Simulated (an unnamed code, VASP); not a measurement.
# SiS2 (Ibam): VASP beside the unnamed code

One calculation is typed for both programs; each brings its own data sets. How far apart do they land? The cell is taken from a series of runs on this material, whose earlier steps may have relaxed, scaled, displaced or heated it; both programs get it as it stands.

Method: plane waves, with VASP 6.6.1 beside it; PBE0 form with 25 % exact exchange, in the unnamed code.

**1. Set-up**

The structure is orthorhombic, space group Ibam (No. 72). The conventional cell has a = 6.411 Å, b = 11.080 Å, c = 5.593 Å, α = 90.00°, β = 90.00°, γ = 90.00°. Nearest to Si lie 4 S at 2.15 Å. S has 2 Si at 2.15 Å nearest. Farther neighbours and most contacts between anions are not listed.

**2. VASP: single point, PBE0 form with 25 % exact exchange**

A single point takes one fixed geometry, so differences don't come from the geometry; what else differs is listed under the comparison.

Lines of VASP's logs that name or quote its potential files are left out.

The run reads the wave functions of an earlier VASP run, which isn't shown here.

File INCAR:

```
SYSTEM = SiS2
PREC = Accurate
ENCUT = 400
EDIFF = 1E-06
NELM = 100
ISMEAR = -1
SIGMA = 0.01
LREAL = .FALSE.
ALGO = Normal
LHFCALC = .TRUE.
AEXX = 0.25
GGA = PE
LASPH = .TRUE.
NBANDS = 22
PRECFOCK = Fast
LORBIT = 11
LWAVE = .FALSE.
LCHARG = .FALSE.
NCORE = 8
ISIF = 2
```

File POSCAR:

```
SiS2
1.0
   -3.2056543600      5.5402363200      2.7962572000
    3.2056543600     -5.5402363200      2.7962572000
    3.2056543600      5.5402363200     -2.7962572000
Si S
2 4
Direct
    0.7500000000      0.7500000000      0.0000000000
    0.2500000000      0.2500000000      0.0000000000
    0.8960342500      0.8196797500      0.7157140000
    0.1039657500      0.1803202500      0.2842860000
    0.6039657500      0.3196797500      0.9236455000
    0.3960342500      0.6803202500      0.0763545000
```

File KPOINTS:

```
Automatic mesh
0
Gamma
2 3 2
0 0 0
```

Potentials, in the order of the species: Si and S (PBE family, release 64).

Run with:

```console
$ mpirun -np 8 vasp_std
```

Numbers of over 12 decimals in the logs are rounded to 6 here.

The program printed:

```text
[banner, memory and clock lines left out]
running    8 mpi-ranks, on    1 nodes
 distrk:  each k-point on    8 cores,    1 groups
 distr:  one band on    8 cores,    1 groups

 POSCAR found type information on POSCAR SiS
 POSCAR found :  2 types and       6 ions
|                                                                             |
|           W    W    AA    RRRRR   N    N  II  N    N   GGGG   !!!           |
|           W    W   A  A   R    R  NN   N  II  NN   N  G    G  !!!           |
|           W    W  A    A  R    R  N N  N  II  N N  N  G       !!!           |
|           W WW W  AAAAAA  RRRRR   N  N N  II  N  N N  G  GGG   !            |
|           WW  WW  A    A  R   R   N   NN  II  N   NN  G    G                |
|           W    W  A    A  R    R  N    N  II  N    N   GGGG   !!!           |
|                                                                             |
|     For optimal performance we recommend to set                             |
|       NCORE = 2 up to number-of-cores-per-socket                            |
|     NCORE specifies how many cores store one orbital (NPAR=cpu/NCORE).      |
|     This setting can greatly improve the performance of VASP for DFT.       |
|     The default, NCORE=1 might be grossly inefficient on modern             |
|     multi-core architectures or massively parallel machines. Do your        |
|     Unfortunately you need to use the default for GW and RPA                |
|     calculations (for HF NCORE is supported but not extensively tested      |
|     yet).                                                                   |
|                                                                             |

 LDA part: xc-table for (Slater+PW92), standard interpolation
|                                                                             |
|           W    W    AA    RRRRR   N    N  II  N    N   GGGG   !!!           |
|           W    W   A  A   R    R  NN   N  II  NN   N  G    G  !!!           |
|           W    W  A    A  R    R  N N  N  II  N N  N  G       !!!           |
|           W WW W  AAAAAA  RRRRR   N  N N  II  N  N N  G  GGG   !            |
|           WW  WW  A    A  R   R   N   NN  II  N   NN  G    G                |
|           W    W  A    A  R    R  N    N  II  N    N   GGGG   !!!           |
|                                                                             |
|     Your reciprocal lattice and k-lattice belong to different lattice       |
|     classes:                                                                |
|                                                                             |
|        The reciprocal lattice is face-centered orthorhombic,                |
|        whereas your k-lattice is triclinic.                                 |
|                                                                             |
|     Results are often still useful ...                                      |
|                                                                             |

 found WAVECAR, reading the header
 POSCAR, INCAR and KPOINTS ok, starting setup
 FFT: planning ... GRIDC
 FFT: planning ... GRID_SOFT
 FFT: planning ... GRID
 reading WAVECAR
 the WAVECAR file was read successfully
 initial charge from wavefunction
 entering main loop
       N       E                     dE             d eps       ncg     rms          rms(c)
DAV:   1    -0.411819839496E+02   -0.41182E+02   -0.70520E-01   388   0.497E+00    0.393E+00
DAV:   2    -0.411931766835E+02   -0.11193E-01   -0.57545E-02   436   0.128E+00    0.284E+00
DAV:   3    -0.411914394646E+02    0.17372E-02   -0.52746E-03   448   0.375E-01    0.174E+00
DAV:   4    -0.411910499852E+02    0.38948E-03   -0.11697E-03   442   0.172E-01    0.102E+00
DAV:   5    -0.411908942693E+02    0.15572E-03   -0.11649E-04   442   0.654E-02    0.581E-01
DAV:   6    -0.411908241770E+02    0.70092E-04   -0.44373E-05   430   0.405E-02    0.330E-01
DAV:   7    -0.411908050456E+02    0.19131E-04   -0.23003E-05   448   0.263E-02    0.185E-01
DAV:   8    -0.411907995850E+02    0.54606E-05   -0.40529E-06   412   0.112E-02    0.106E-01
DAV:   9    -0.411907977186E+02    0.18664E-05   -0.81965E-07   302   0.569E-03    0.618E-02
DAV:  10    -0.411907972068E+02    0.51177E-06   -0.57954E-07   278   0.491E-03
   1 F= -.41190797E+02 E0= -.41190797E+02  d E =-.797710E-11
```

From OUTCAR (step 2):

```text
ion  position               nearest neighbor table
   1  0.750  0.750  0.000-   5 2.15   6 2.15   3 2.15   4 2.15   2 2.80   2 2.80
   2  0.250  0.250  0.000-   5 2.15   6 2.15   3 2.15   4 2.15   1 2.80   1 2.80
   3  0.896  0.820  0.716-   1 2.15   2 2.15
   4  0.104  0.180  0.284-   1 2.15   2 2.15
   5  0.604  0.320  0.924-   1 2.15   2 2.15
   6  0.396  0.680  0.076-   1 2.15   2 2.15

  LATTYP: Found a body centered orthorhombic cell.
 ALAT       =     5.5925144000
 B/A-ratio  =     1.1464089784
 C/A-ratio  =     1.9813042663

 Subroutine GETGRP returns: Found  8 space group operations
 (whereof  4 operations were pure point group operations)

The static configuration has the point symmetry C_2h.
 The point group associated with its full space group is D_2h.

 Found      8 irreducible k-points:

   k-points           NKPTS =      8   k-points in BZ     NKDIM =     12   number of bands    NBANDS=     22

   dimension x,y,z NGX =    48 NGY =   48 NGZ =   48
   dimension x,y,z NGXF=    96 NGYF=   96 NGZF=   96

   ENCUT  =  400.0 eV  29.40 Ry    5.42 a.u.  11.39 11.39 11.39*2*pi/ulx,y,z

   NELECT =      32.0000    total number of electrons

 k-points in reciprocal lattice and weights: Automatic mesh
   0.00000000  0.00000000  0.00000000       0.083
   0.50000000  0.00000000 -0.00000000       0.083
   0.00000000  0.33333333  0.00000000       0.167
   0.50000000  0.33333333 -0.00000000       0.167
  -0.00000000  0.00000000  0.50000000       0.083
   0.50000000  0.00000000  0.50000000       0.083
  -0.00000000  0.33333333  0.50000000       0.167
   0.50000000  0.33333333  0.50000000       0.167

  exchange ACFDT corr.  =         0.00000000  see jH, gK, PRB 81, 115126

 average (electrostatic) potential at core
       1 -85.6143       2 -85.6143       3 -86.6315       4 -86.6315       5 -86.6323
       6 -86.6323

 E-fermi :  -1.0126

 k-point     1 :       0.0000    0.0000    0.0000
  band No.  band energies     occupation
    ...
     12      -2.9929      2.00000
     13      -2.8543      2.00000
     14      -2.3259      2.00000
     15      -2.2723      2.00000
     16      -1.3639      2.00000
     17       4.5947      0.00000
     18       4.8073      0.00000
     19       4.8335      0.00000
     20       5.8325      0.00000
     21       6.5090      0.00000
    ...

 k-point     2 :       0.5000    0.0000   -0.0000
  band No.  band energies     occupation
    ...
     12      -3.0633      2.00000
     13      -2.2761      2.00000
     14      -2.2755      2.00000
     15      -1.9106      2.00000
     16      -1.9098      2.00000
     17       4.1165      0.00000
     18       4.1177      0.00000
     19       5.6478      0.00000
     20       5.6482      0.00000
     21       6.6528      0.00000
    ...

 k-point     3 :       0.0000    0.3333    0.0000
  band No.  band energies     occupation
    ...
     12      -3.1031      2.00000
     13      -2.4819      2.00000
     14      -2.1804      2.00000
     15      -2.1613      2.00000
     16      -1.7420      2.00000
     17       4.1980      0.00000
     18       4.6624      0.00000
     19       5.4698      0.00000
     20       5.6105      0.00000
     21       6.2367      0.00000
    ...

  Total       -1.9289930     -1.9059611     -2.4676571     -0.0000000      0.0000000      0.0000000
  in kB      -15.5581928    -15.3724304    -19.9027595     -0.0000000      0.0000000      0.0000000
  external PRESSURE =     -16.9444609 kB  Pullay stress =       0.0000000 kB

  energy-cutoff  :      400.00
  volume of cell :      198.65
      direct lattice vectors                 reciprocal lattice vectors
    -3.205654360  5.540236320  2.796257200     0.000000000  0.090248858  0.178810447
     3.205654360 -5.540236320  2.796257200     0.155974395  0.000000000  0.178810447
     3.205654360  5.540236320 -2.796257200     0.155974395  0.090248858  0.000000000

 POSITION                                       TOTAL-FORCE (eV/Angst)
 -----------------------------------------------------------------------------------
      0.00000      0.00000      4.19439         0.000000     -0.000000     -0.000000
      0.00000      0.00000      1.39813         0.000000      0.000000     -0.000000
      2.04957      4.38825      2.79626         0.379645      0.377165      0.000000
      1.15609      1.15199      0.00000        -0.379645     -0.377165     -0.000000
      2.04957      6.69223      0.00000         0.379645     -0.377165     -0.000000
      1.15609     -1.15199      2.79626        -0.379645      0.377165     -0.000000
 -----------------------------------------------------------------------------------
    total drift:                                0.000000     -0.000000     -0.000000

  FREE ENERGIE OF THE ION-ELECTRON SYSTEM (eV)
  ---------------------------------------------------
  free  energy   TOTEN  =       -41.1907972068 eV

  energy  without entropy=      -41.1907972068  energy(sigma->0) =      -41.19079721

 total charge
# of ion       s       p       d       tot
------------------------------------------
    1        0.707   0.861   0.000   1.568
    2        0.707   0.861   0.000   1.568
    3        1.345   2.416   0.000   3.761
    4        1.345   2.416   0.000   3.761
    5        1.345   2.416   0.000   3.761
    6        1.345   2.416   0.000   3.761
--------------------------------------------------
tot          6.792  11.389   0.000  18.181

[... 3 further parts left out ...]
```

The k-mesh is coarse for unscreened exact exchange, which converges slowly with it.

(Part 1 of 2 ends here.)

[Lines on the potential files, build, host, timing and source positions are cut from VASP's logs without a mark.]

[Logs are printed without paths, hosts, clocks, repeated set-up lines and the standing remarks that a program may print on its own settings, such as how far it seeks lower states.]

[Hosts, paths, dates, database ids (printed as entryN), source tags and the programs' standing remarks are cut or masked in the printed files.]

[VASP runs that did not converge can be left out without a line of their own.]
